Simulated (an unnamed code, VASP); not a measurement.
# GaAs in two plane-wave programs, part 2 of 2

One calculation is typed for both programs; each brings its own data sets and cutoff. How far apart do they land? The cell is taken from a series of VASP runs on this material, whose earlier steps may have relaxed, scaled or displaced it; both programs get it as it stands.

VASP 6.6.1 and the unnamed code.

So far: The starting structure; VASP: zone-centre phonons, PBEsol.

### 3. The unnamed code: zone-centre phonons, PBEsol

Level of this step: the unnamed code beside VASP: Kohn-Sham DFT, plane waves, PBEsol (unnamed code).

The unnamed code runs on its default PAW (the set named soft_2) files.

The same cell, functional and mesh now go to the unnamed code, which takes its cutoff from its data sets.

Input file input.yaml:

```yaml
crystal:
  lattice:
    - [0.0, 2.8305139168, 2.8305139168]
    - [2.8305139168, 0.0, 2.8305139168]
    - [2.8305139168, 2.8305139168, 0.0]
  atoms:
    - { symbol: As, position: [0.75, 0.75, 0.75] }
    - { symbol: Ga, position: [0.0, 0.0, 0.0] }
hamiltonian:
  xc: pbesol
  pseudopotentials: { kind: paw }
kpoints:
  mp_grid: { grid: [10, 10, 10] }
scf:
  occupations: { method: fixed }
phonons:
  method: dfpt
  qpoints: [[0, 0, 0]]
  dielectric: true
  rigid_motions: translations
```

Launch:

```
$ dft run input.yaml --threads 4 --pin off --max-ram 9216MiB --backend cpu --events-out ev --progress --plain --runs-dir out
```

Numbers of over 12 decimals in the logs are rounded to 6 here.

Output:

```text
Engine: dft, aarch64-unknown-linux-gnu
Pseudopotentials: kind: paw
Pseudopotential: As, paw, valence charge 15, recommended cutoff 420 eV (normal), As.paw
Pseudopotential: Ga, paw, valence charge 13, recommended cutoff 420 eV (normal), Ga.paw
Functional definition: PBEsol
  exchange = pbesol_x
  correlation = pbesol_c
Crystal: 2 atoms, lattice volume = 45.355 Å³
Basis set: ecut = 420 eV, 893 PW (Γ), exchange–correlation on 54×54×54 points (8 copies of the dense FFT grid, shifted against one another)
Bands: 18, of which v1, the nominal top of the filled ones, is band 14 counted from 1 (13 counted from 0)
Symmetry: 24 space group operations
k-points: 171 of 1000 (irreducible under 4 space group operations, time reversal used)
Non-local potential: As, projectors of the file, l = 0: 2, l = 1: 2, l = 2: 3, l = 3: 1
Non-local potential: Ga, projectors of the file, l = 0: 2, l = 1: 2, l = 2: 3, l = 3: 1
PAW form: soft (Blöchl's): semilocal exchange-correlation on the pseudo side does not see the compensation charge
PAW frozen core: As, regenerated for the run's functional, and the local potential with it (the file was generated under x = pbe(κ = 0.804, μ = 0.219515), c = pbe(β = 0.066725))
PAW frozen core: Ga, regenerated for the run's functional, and the local potential with it (the file was generated under x = pbe(κ = 0.804, μ = 0.219515), c = pbe(β = 0.066725))
PAW one-centre angular grid: As, 590 points (default); XC on 64 Gauss nodes
PAW one-centre angular grid: Ga, 590 points (default); XC on 64 Gauss nodes
Initial density: superposition of atomic densities (neutral atoms: chi_scale 0, normalization atom), corrected by the library's trained network
Initial wavefunctions: pseudopotential atomic-orbital guess
Functional: x = pbesol(κ = 0.804, μ = 0.123457), c = pbesol(β = 0.046)
SCF iter   1: F=—  HF=-8556.862161 eV  |F-HF|=—  |Δ(HF+E_count)|=         —  Δρ=3.34e-3  dr2=8.20e-3  ethr=1.77e-3  ⟨swp⟩=4.7  Hψ=12829  notcnv=0  defer=290
preconditioner: auto → none  [insulator: Δε(μ)=0.400 eV  Ē_g=15.381 eV  n_scr=14 (ndim 8)  ℏωp=23.4 eV  f_vac=0.091  ε∞_Penn≈3.3]
SCF iter   2: F=—  HF=-8556.858885 eV  |F-HF|=—  |Δ(HF+E_count)|=   3.28e-3  Δρ=1.22e-3  dr2=6.38e-4  ethr=2.93e-5  ⟨swp⟩=2.3  Hψ=5969  notcnv=0  defer=328
SCF iter   3: F=—  HF=-8556.858898 eV  |F-HF|=—  |Δ(HF+E_count)|=   1.33e-5  Δρ=4.54e-4  dr2=9.70e-5  ethr=2.28e-6  ⟨swp⟩=2.0  Hψ=4969  notcnv=0  defer=332
SCF iter   4: F=—  HF=-8556.858900 eV  |F-HF|=—  |Δ(HF+E_count)|=   2.05e-6  Δρ=2.15e-4  dr2=1.28e-5  ethr=3.46e-7  ⟨swp⟩=2.0  Hψ=4867  notcnv=0  defer=332
SCF iter   5: F=—  HF=-8556.858903 eV  |F-HF|=—  |Δ(HF+E_count)|=   2.89e-6  Δρ=4.02e-5  dr2=4.11e-7  ethr=4.56e-8  ⟨swp⟩=2.0  Hψ=4617  notcnv=0
SCF iter   6: F=—  HF=-8556.858906 eV  |F-HF|=—  |Δ(HF+E_count)|=   3.14e-6  Δρ=3.83e-6  dr2=4.96e-9  ethr=1.47e-9  ⟨swp⟩=2.1  Hψ=3773  notcnv=0
SCF iter   7: F=—  HF=-8556.858906 eV  |F-HF|=—  |Δ(HF+E_count)|=  6.42e-10  Δρ=1.07e-6  dr2=2.72e-10  ethr=1.77e-11  ⟨swp⟩=2.0  Hψ=5472  notcnv=0
SCF iter   8: F=-8556.858906 eV  HF=-8556.858906 eV  |F-HF|=9.09e-12  |Δ(HF+E_count)|=  5.04e-10  Δρ=1.94e-7  dr2=8.25e-12  ethr=1.00e-12  ⟨swp⟩=7.0  Hψ=16450  notcnv=0
SCF 1 converged in 8 iterations: F = -8556.858906 eV  dr2 = 8.25e-12
  greatest PAW one-centre occupation: 0.999 electrons in one spin orbital (limit 2), on the As atom at site 0 (counted from 0), in its partial waves of l = 2
NSCF: frozen V_eff on 2 k-points
DFPT response loops at Γ: preconditioner auto → none (the input reference at scf.mixing.eps_inf says where Resta's filter doesn't serve); β = 0.50; Broyden in place of MSR1
── the response to a field inside a basis, on 12×12×12 k-points: an SCF that follows is theirs, and a resumed run solves both again ──
Bands: 15, of which v1, the nominal top of the filled ones, is band 14 counted from 1 (13 counted from 0)
k-points: 182
Initial density: handed on by an earlier stage of this run
Initial wavefunctions: pseudopotential atomic-orbital guess (no wavefunctions were taken with the density)
Eigensolver: Dense (182 Hₖ)
SCF iter   1: F=—  HF=-8556.857878 eV  |F-HF|=—  |Δ(HF+E_count)|=         —  Δρ=1.49e-4  dr2=6.81e-6  ethr=1.00e-1
preconditioner: auto → none  [insulator: Δε(μ)=0.441 eV  Ē_g=12.955 eV  n_scr=14 (ndim 8)  ℏωp=23.4 eV  f_vac=0.071  ε∞_Penn≈4.3]
SCF iter   2: F=—  HF=-8556.857876 eV  |F-HF|=—  |Δ(HF+E_count)|=   2.33e-6  Δρ=1.10e-4  dr2=2.68e-6  ethr=2.43e-8
SCF iter   3: F=—  HF=-8556.857876 eV  |F-HF|=—  |Δ(HF+E_count)|=   3.99e-7  Δρ=1.33e-5  dr2=8.78e-8  ethr=9.58e-9
SCF iter   4: F=-8556.857876 eV  HF=-8556.857876 eV  |F-HF|=1.34e-8  |Δ(HF+E_count)|=   1.31e-7  Δρ=5.39e-6  dr2=1.01e-8  ethr=3.14e-10
SCF 1 converged in 4 iterations: F = -8556.857876 eV  dr2 = 1.01e-8
DFPT response loops at Γ: mixed as the last ones told, above
WARN: field response: ε∞ stands inside a basis, on 12×12×12 points; the force constants stand on the 10×10×10 k-mesh, whose period is 8.89 times the interband length at k = (0.0000, 0.0000, 0.0000), direct gap 0.413 eV, under 14: take them and everything formed from them as unconverged, and compare with a denser kpoints.mp_grid
SCF converged after 8 iterations
Free energy (F): -8556.858906 eV
Harris-Foulkes:  -8556.858906 eV  (|F-HF|=9.09e-12)
Internal energy: -8556.858906 eV  (E = F + TS)
E sigma→0 (E₀):  -8556.858906 eV
Fermi energy:    7.996825 eV
--- Per-component energies (eV) ---
  E_band       = -317.506187
  E_kinetic    = 219.314871
  E_local      = -3924.484811  (includes V_loc(G=0)·N_el)
  E_nonlocal   = -242.303081
  E_hartree    = 1973.954629
  E_xc         = -147.206775
  E_vxc        = -137.383573  (∫ρ·V_xc dr)
  E_paw        = -3742.728553  (= ΣΔE_a)
  E_vpaw       = -180.558518  (= ΣTr[D̂ρ^β])
  E_aug_tail   = -0.000135  (compensation charges beyond the density's cutoff)
  E_ewald      = -2695.234458
  E_core_change = 1.829407  (= ΣΔE_core)
  E_smearing   = -0.000000  (= −TS)
  E_closure    = 0.000000  (closes the sum)
  Σ components = -8556.858906   (vs F -8556.858906, Δ=0.00e0)
--- Band table (eV; the first three rows and the last of 171) ---
  k-point 0: bands = [... 10 lower, -4.7276, 7.9968, 7.9968, 7.9968, 8.4100, 11.6967, 11.6967, 11.6967]
  k-point 1: bands = [... 10 lower, -4.6103, 6.4556, 7.8379, 7.8379, 9.4028, 11.9291, 11.9322, 11.9322]
  k-point 2: bands = [... 10 lower, -4.2733, 4.6770, 7.4956, 7.4956, 9.5058, 12.3907, 12.3907, 13.0708]
  k-point 170: bands = [... 10 lower, -2.2752, 1.4382, 4.2509, 5.1069, 11.9688, 12.5715, 13.6264, 14.6210]
--- Phonons (Γ-DFPT): 2 representative perturbations + reference, on 171 of 1000 k-points (Σ response iterations 6) ---
  k mesh reduced under 4 symmetry operations, with k and −k counted as one. Each operation leaves every solved perturbation unchanged. A smaller set is not considered because the run solves the response to a homogeneous field
  ASR residual: 9.152e-6 → 0.000e0 eV/Å²; symmetrization residual: 2.802e-6 eV/Å²
  ASR residual per site (eV/Å²): 9.15e-6 5.76e-6
  Γ frequencies (cm⁻¹): 0.00 0.00 0.00 262.21 262.21 262.21
  ε∞ (high-frequency dielectric tensor):
       14.305007     0.000000     0.000000
        0.000000    14.305007     0.000000
        0.000000     0.000000    14.305007
  ε⁰ (static dielectric tensor: ions relaxed, cell fixed):
       16.265424     0.000000     0.000000
        0.000000    16.265424     0.000000
        0.000000     0.000000    16.265424
  ε⁰ − ε∞ (ionic part):
        1.960416     0.000000    -0.000000
        0.000000     1.960416    -0.000000
       -0.000000    -0.000000     1.960416
  softest optical mode at Γ: 262.21 cm⁻¹; the repairs (sum rule, projections) moved no ω² at Γ by more than (0.31 cm⁻¹)²
  Born effective charges Z* (e; rows j = field, columns β = displacement):
    site 0:
        -2.11820   -0.00000   -0.00000
        -0.00000   -2.11820    0.00000
         0.00000   -0.00000   -2.11820
    site 1:
         2.11820    0.00000    0.00000
         0.00000    2.11820   -0.00000
        -0.00000    0.00000    2.11820
  Z* charge neutrality: 5.983e-5 e pre-enforcement
  solved inside a basis spanned on kpoints, on 12×12×12 k-points transformed towards the longest dipole: ε∞ is read to err by 4.1e-2, Z* by 1.6e-2 e (field_mesh: kpoints solves on kpoints); Z* is corrected for what the basis lacks
  optical modes at Γ without the LO–TO term, one row a degenerate level:
      ω (cm⁻¹)  modes    IR ((D/Å)²/amu)
        262.21      3             8.5988
  optical modes at Γ + LO–TO along q̂ = [1.0000, 0.0000, 0.0000]:
      ω (cm⁻¹)  modes    IR ((D/Å)²/amu)
        262.21      2             5.7325
        279.60      1             2.8663
  optical modes at Γ + LO–TO along q̂ = [0.0000, 1.0000, 0.0000]:
      ω (cm⁻¹)  modes    IR ((D/Å)²/amu)
        262.21      2             5.7325
        279.60      1             2.8663
  optical modes at Γ + LO–TO along q̂ = [0.0000, 0.0000, 1.0000]:
      ω (cm⁻¹)  modes    IR ((D/Å)²/amu)
        262.21      2             5.7325
        279.60      1             2.8663
--- Phonons (arbitrary-q DFPT): 1 explicit q-point ---
  q = [0, 0, 0] (of the zone-centre solve; hermiticity 6.14e-7, symmetrization 2.00e-13): 0.00 0.00 0.00 262.21 262.21 262.21
  sum rule: each row above includes the acoustic sum rule's correction from the zone centre's row sums; it moved no ω² by more than (0.18 cm⁻¹)²
```

Wall time 36 s (4 threads of Arm Neoverse V1, shared host); peak memory 0.93 GiB; 2.3 min of CPU time.

Reading the cycles: dr2 is the Hartree energy of the density residual (eV), the measure of convergence; HF is the Harris–Foulkes estimate of the energy, which meets the free energy F at convergence.

### 4. Side by side

Known differences besides the potentials themselves: the data sets hold 28 valence electrons in the unnamed code (default PAW (the set named soft_2) files) and 18 in VASP; the cutoff is 420 eV in the unnamed code and 450 eV in VASP; the unnamed code makes its cores anew for this functional, VASP keeps those of its PBE data sets; VASP leaves aspherical gradient terms in its spheres out (LASPH is not set), the unnamed code keeps them. Total energies have different zeros and are not compared.

Compared:

```
                                     quantity  unnamed  VASP  difference
                                        ε∞ xx   14.30  13.93     +2.67 %
                                        ε∞ yy   14.30  13.93     +2.67 %
                                        ε∞ zz   14.30  13.93     +2.67 %
Born charge of As1 (mean of the diagonal) (e)   -2.12  -2.12        0.00
Born charge of Ga2 (mean of the diagonal) (e)    2.12   2.12        0.00
                   optical mode 1 to 3 (cm⁻¹)   262.2  262.4     -0.08 %
```

Modes are paired by rising frequency and degeneracy, not by their patterns, so a pair may still set unlike modes beside each other.

### 5. Other set-ups

Further runs change the set-up of one program: the unnamed code's method, potentials or start, or VASP's data sets, cutoff or form of LDA. The table gives the unnamed code less VASP for each quantity, since a change that brings one quantity closer may part another.

```
                              run  optical mode 1 to 3 (%)
                         as above                   -0.083
The unnamed code's all-electron LAPW method                    -0.11
```

The further unnamed-code run took 68 s on 4 threads of Arm Neoverse V1, shared host.

### 6. VASP: relaxation of cell and atoms, PBEsol with D3(BJ)

The relaxed volume is the usual yardstick between codes: its relative difference is about their pressure difference at one cell divided by the bulk modulus. The cell compared in this pair holds 44.04 Å³, against 45.36 Å³ for the pair before.

Input file INCAR:

```
SYSTEM = GaAs
PREC = Accurate
ENCUT = 450
EDIFF = 1E-07
NELM = 100
ISMEAR = 0
SIGMA = 0.03
LREAL = .FALSE.
ALGO = Normal
GGA = PS
IVDW = 12
NBANDS = 15
LORBIT = 11
LWAVE = .FALSE.
LCHARG = .FALSE.
KPAR = 8
IBRION = 2
NSW = 50
ISIF = 3
EDIFFG = -0.002
```

Input file POSCAR:

```
GaAs
1.0
    0.0000000000      2.8029313214      2.8029313214
    2.8029313214      0.0000000000      2.8029313214
    2.8029313214      2.8029313214      0.0000000000
As Ga
1 1
Direct
    0.7500000000      0.7500000000      0.7500000000
    0.0000000000      0.0000000000      0.0000000000
```

Input file KPOINTS:

```
Automatic mesh
0
Gamma
10 10 10
0 0 0
```

PAW data sets: As and Ga_d (PBE family, release 64).

Launch:

```
$ mpirun -np 8 vasp_std
```

Output:

```text
[banner, memory and clock lines left out]
running    8 mpi-ranks, on    1 nodes
[...]
[... a notice as in an earlier step ...]

 [... a notice as in an earlier step ...]

 LDA part: xc-table for (Slater+PW92), standard interpolation
 POSCAR, INCAR and KPOINTS ok, starting setup
[...]
entering main loop
       N       E                     dE             d eps       ncg     rms          rms(c)
DAV:   1     0.746228633697E+02    0.74623E+02   -0.84399E+03  1466   0.153E+03
DAV:   2    -0.352421111641E+01   -0.78147E+02   -0.74824E+02  1606   0.289E+02
DAV:   3    -0.920412037149E+01   -0.56799E+01   -0.56608E+01  1711   0.651E+01
DAV:   4    -0.928734561701E+01   -0.83225E-01   -0.83213E-01  1765   0.874E+00
[...]
DAV:  10    -0.908087102195E+01   -0.28423E-04   -0.53936E-05  2058   0.780E-02    0.223E-02
DAV:  11    -0.908089037792E+01   -0.19356E-04   -0.22509E-05  1571   0.505E-02    0.263E-03
DAV:  12    -0.908089041568E+01   -0.37762E-07   -0.86991E-07  1826   0.149E-02
[...]
DAV:   2    -0.908064209631E+01    0.21447E-04   -0.35123E-05  1746   0.135E-01    0.137E-02
DAV:   3    -0.908063700391E+01    0.50924E-05   -0.54746E-06  1858   0.457E-02    0.306E-03
DAV:   4    -0.908063660502E+01    0.39889E-06   -0.55783E-07  1571   0.989E-03    0.103E-03
DAV:   5    -0.908063657782E+01    0.27200E-07   -0.37905E-08   922   0.272E-03
   2 F= -.96947052E+01 E0= -.96947052E+01  d E =-.419929E-06
 trial-energy change:   -0.000000  1 .order    0.000000   -0.000002    0.000003
 step:   0.6285(harm=  0.4509)  dis= 0.00000  next Energy=    -9.694706 (dE=-0.937E-06)
[...]
N       E                     dE             d eps       ncg     rms          rms(c)
DAV:   1    -0.908073525586E+01   -0.98651E-04   -0.45748E-05  1781   0.128E-01    0.112E-02
DAV:   2    -0.908073230245E+01    0.29534E-05   -0.48825E-06  1753   0.502E-02    0.509E-03
DAV:   3    -0.908073148080E+01    0.82165E-06   -0.74954E-07  1774   0.170E-02    0.114E-03
DAV:   4    -0.908073137136E+01    0.10944E-06   -0.67261E-08   831   0.364E-03    0.402E-04
DAV:   5    -0.908073134237E+01    0.28998E-07   -0.88391E-09   775   0.124E-03
   3 F= -.96947055E+01 E0= -.96947055E+01  d E =-.698277E-06
[...]
reached required accuracy - stopping structural energy minimisation
```

From OUTCAR (step 6):

```text
 Edisp (eV)   -0.61407

 Edisp (eV)   -0.61397

  Total      -0.00097    -0.00097    -0.00097     0.00000     0.00000     0.00000
  in kB      -0.03519    -0.03519    -0.03519     0.00000     0.00000     0.00000
  external pressure =       -0.04 kB  Pullay stress =        0.00 kB

 POSITION                                       TOTAL-FORCE (eV/Angst)
 -----------------------------------------------------------------------------------
      4.20403      4.20403      4.20403        -0.000000     -0.000000     -0.000000
      0.00000      0.00000      0.00000         0.000000      0.000000      0.000000
 -----------------------------------------------------------------------------------
    total drift:                               -0.000001     -0.000001     -0.000001

  FREE ENERGIE OF THE ION-ELECTRON SYSTEM (eV)
  ---------------------------------------------------
  free  energy   TOTEN  =        -9.6947055020 eV

  energy  without entropy=       -9.6947055020  energy(sigma->0) =       -9.69470550

 reached required accuracy - stopping structural energy minimisation

[... 1 part as in an earlier step ...]

[... 2 further parts left out ...]
[key lines of the parts left out:]
E-fermi :   4.2318
```

### 7. The unnamed code: relaxation of cell and atoms, PBEsol with D3(BJ)

The same cell, functional, mesh and smearing now go to the unnamed code, which takes its cutoff from its data sets.

The cell is taken from a series of VASP runs on this material, whose earlier steps may have relaxed, scaled or displaced it; both programs get it as it stands.

Input file input.yaml:

```yaml
crystal:
  lattice:
    - [0.0, 2.8029313214, 2.8029313214]
    - [2.8029313214, 0.0, 2.8029313214]
    - [2.8029313214, 2.8029313214, 0.0]
  atoms:
    - { symbol: As, position: [0.75, 0.75, 0.75] }
    - { symbol: Ga, position: [0.0, 0.0, 0.0] }
hamiltonian:
  xc: pbesol
  pseudopotentials: { kind: paw }
  dispersion: d3bj
kpoints:
  mp_grid: { grid: [10, 10, 10] }
scf:
  occupations: { method: gaussian, width: 0.03 }
relax:
  f_tol: 0.01
  max_steps: 60
  cell: { stress_tol: 0.05 }
output:
  forces: true
  stress: true
  write_density: true
  write_potential: true
  elf: true
  volumetric_format: npy
```

Launch:

```
$ dft run input.yaml --threads 4 --pin off --max-ram 9216MiB --backend cpu --events-out ev --progress --plain --runs-dir out
```

Output:

```text
[...]
Crystal: 2 atoms, lattice volume = 44.042 Å³
Basis set: ecut = 420 eV, 869 PW (Γ), exchange–correlation on 54×54×54 points (8 copies of the dense FFT grid, shifted against one another)
Bands: 18, of which v1, the nominal top of the filled ones, is band 14 counted from 1 (13 counted from 0)
Symmetry: 24 space group operations
[...]
k-points: 47 of 1000 (time reversal used)
[...]
--- Relaxed structure (2 steps of the walk, 2 accepted, 1 SCFs on fresh bases) ---
  F+E_penalty+E_count = -8557.46485836 eV   max|allowed force component| = 2.429e-17 eV/Å   (the final SCF, on the basis selected at the relaxed cell)
  cell:  # Å, volume = 43.9923 Å³
    - [0, 2.801875, 2.801875]
    - [2.801875, 0, 2.801875]
    - [2.801875, 2.801875, 0]
  atoms:
    - { symbol: As, position: [0.750000, 0.750000, 0.750000] }
    - { symbol: Ga, position: [0, 0, 0] }
[key lines of the parts left out:]
SCF converged after 5 iterations
Free energy (F): -8557.464858 eV
Fermi energy:    8.737784 eV
P = ⅓ Tr σ = -0.0199 GPa (-0.199 kbar)
```

The job ended after 3 s (4 threads; peak memory 0.39 GiB; 10 s of CPU time).

### 8. Differences

What differs besides the data sets and the points named for the pairs above, as far as they apply: both relaxations stop at a tolerance, which leaves soft axes loose, and VASP keeps its plane-wave basis; the unnamed code adds a Pulay correction to the stress that steers its cell, VASP none. Total energies have different zeros and are not compared.

Compared:

```
                                         quantity  unnamed  VASP  difference
                                      volume (Å³)   43.99  44.03     -0.09 %
edge a after relaxation, in the typed setting (Å)   3.962  3.964     -0.03 %
```

The walks stopped with -0.02 GPa left in the unnamed code and 0.00 GPa in VASP; each walk ends within a tolerance, so the volume difference is uncertain by about these residues over the bulk modulus, most in soft cells.

### 9. Outcome

```
r.m.s. difference of the optical zone-centre modes, each program's sorted by frequency (zone-centre phonons, PBEsol) : 0.22 cm⁻¹
difference in ε∞ xx (zone-centre phonons, PBEsol)                                                                    : +2.7 %
difference in volume (relaxation of cell and atoms, PBEsol with D3(BJ))                                              : -0.087 %
```

What this shows: The difference in volume is -0.087 % (relaxation of cell and atoms, PBEsol with D3(BJ)), within the 1.2 % picked in this series as the mark of a large difference, as far as the stopping tolerances let one tell. Among the rows given in per cent, the largest difference of the zone-centre phonons, PBEsol pair is in ε∞ xx, +2.7 %; the dielectric tensor converges slowly with the mesh, which the unnamed code refines and VASP takes as typed. Zone-centre phonons, PBEsol, the unnamed code's all-electron LAPW method: the difference in optical mode 1 to 3 goes from -0.083 to -0.11 %. How closely two codes agree says nothing of how well the functional describes the real material.

[Lines on the potential files, build, host, timing and source positions are cut from VASP's logs without a mark.]

[Logs are printed without paths, hosts, clocks, repeated set-up lines and the standing remarks that a program may print on its own settings, such as how far it seeks lower states.]

[Hosts, paths, dates, database ids (printed as entryN), source tags and the programs' standing remarks are cut or masked in the printed files.]
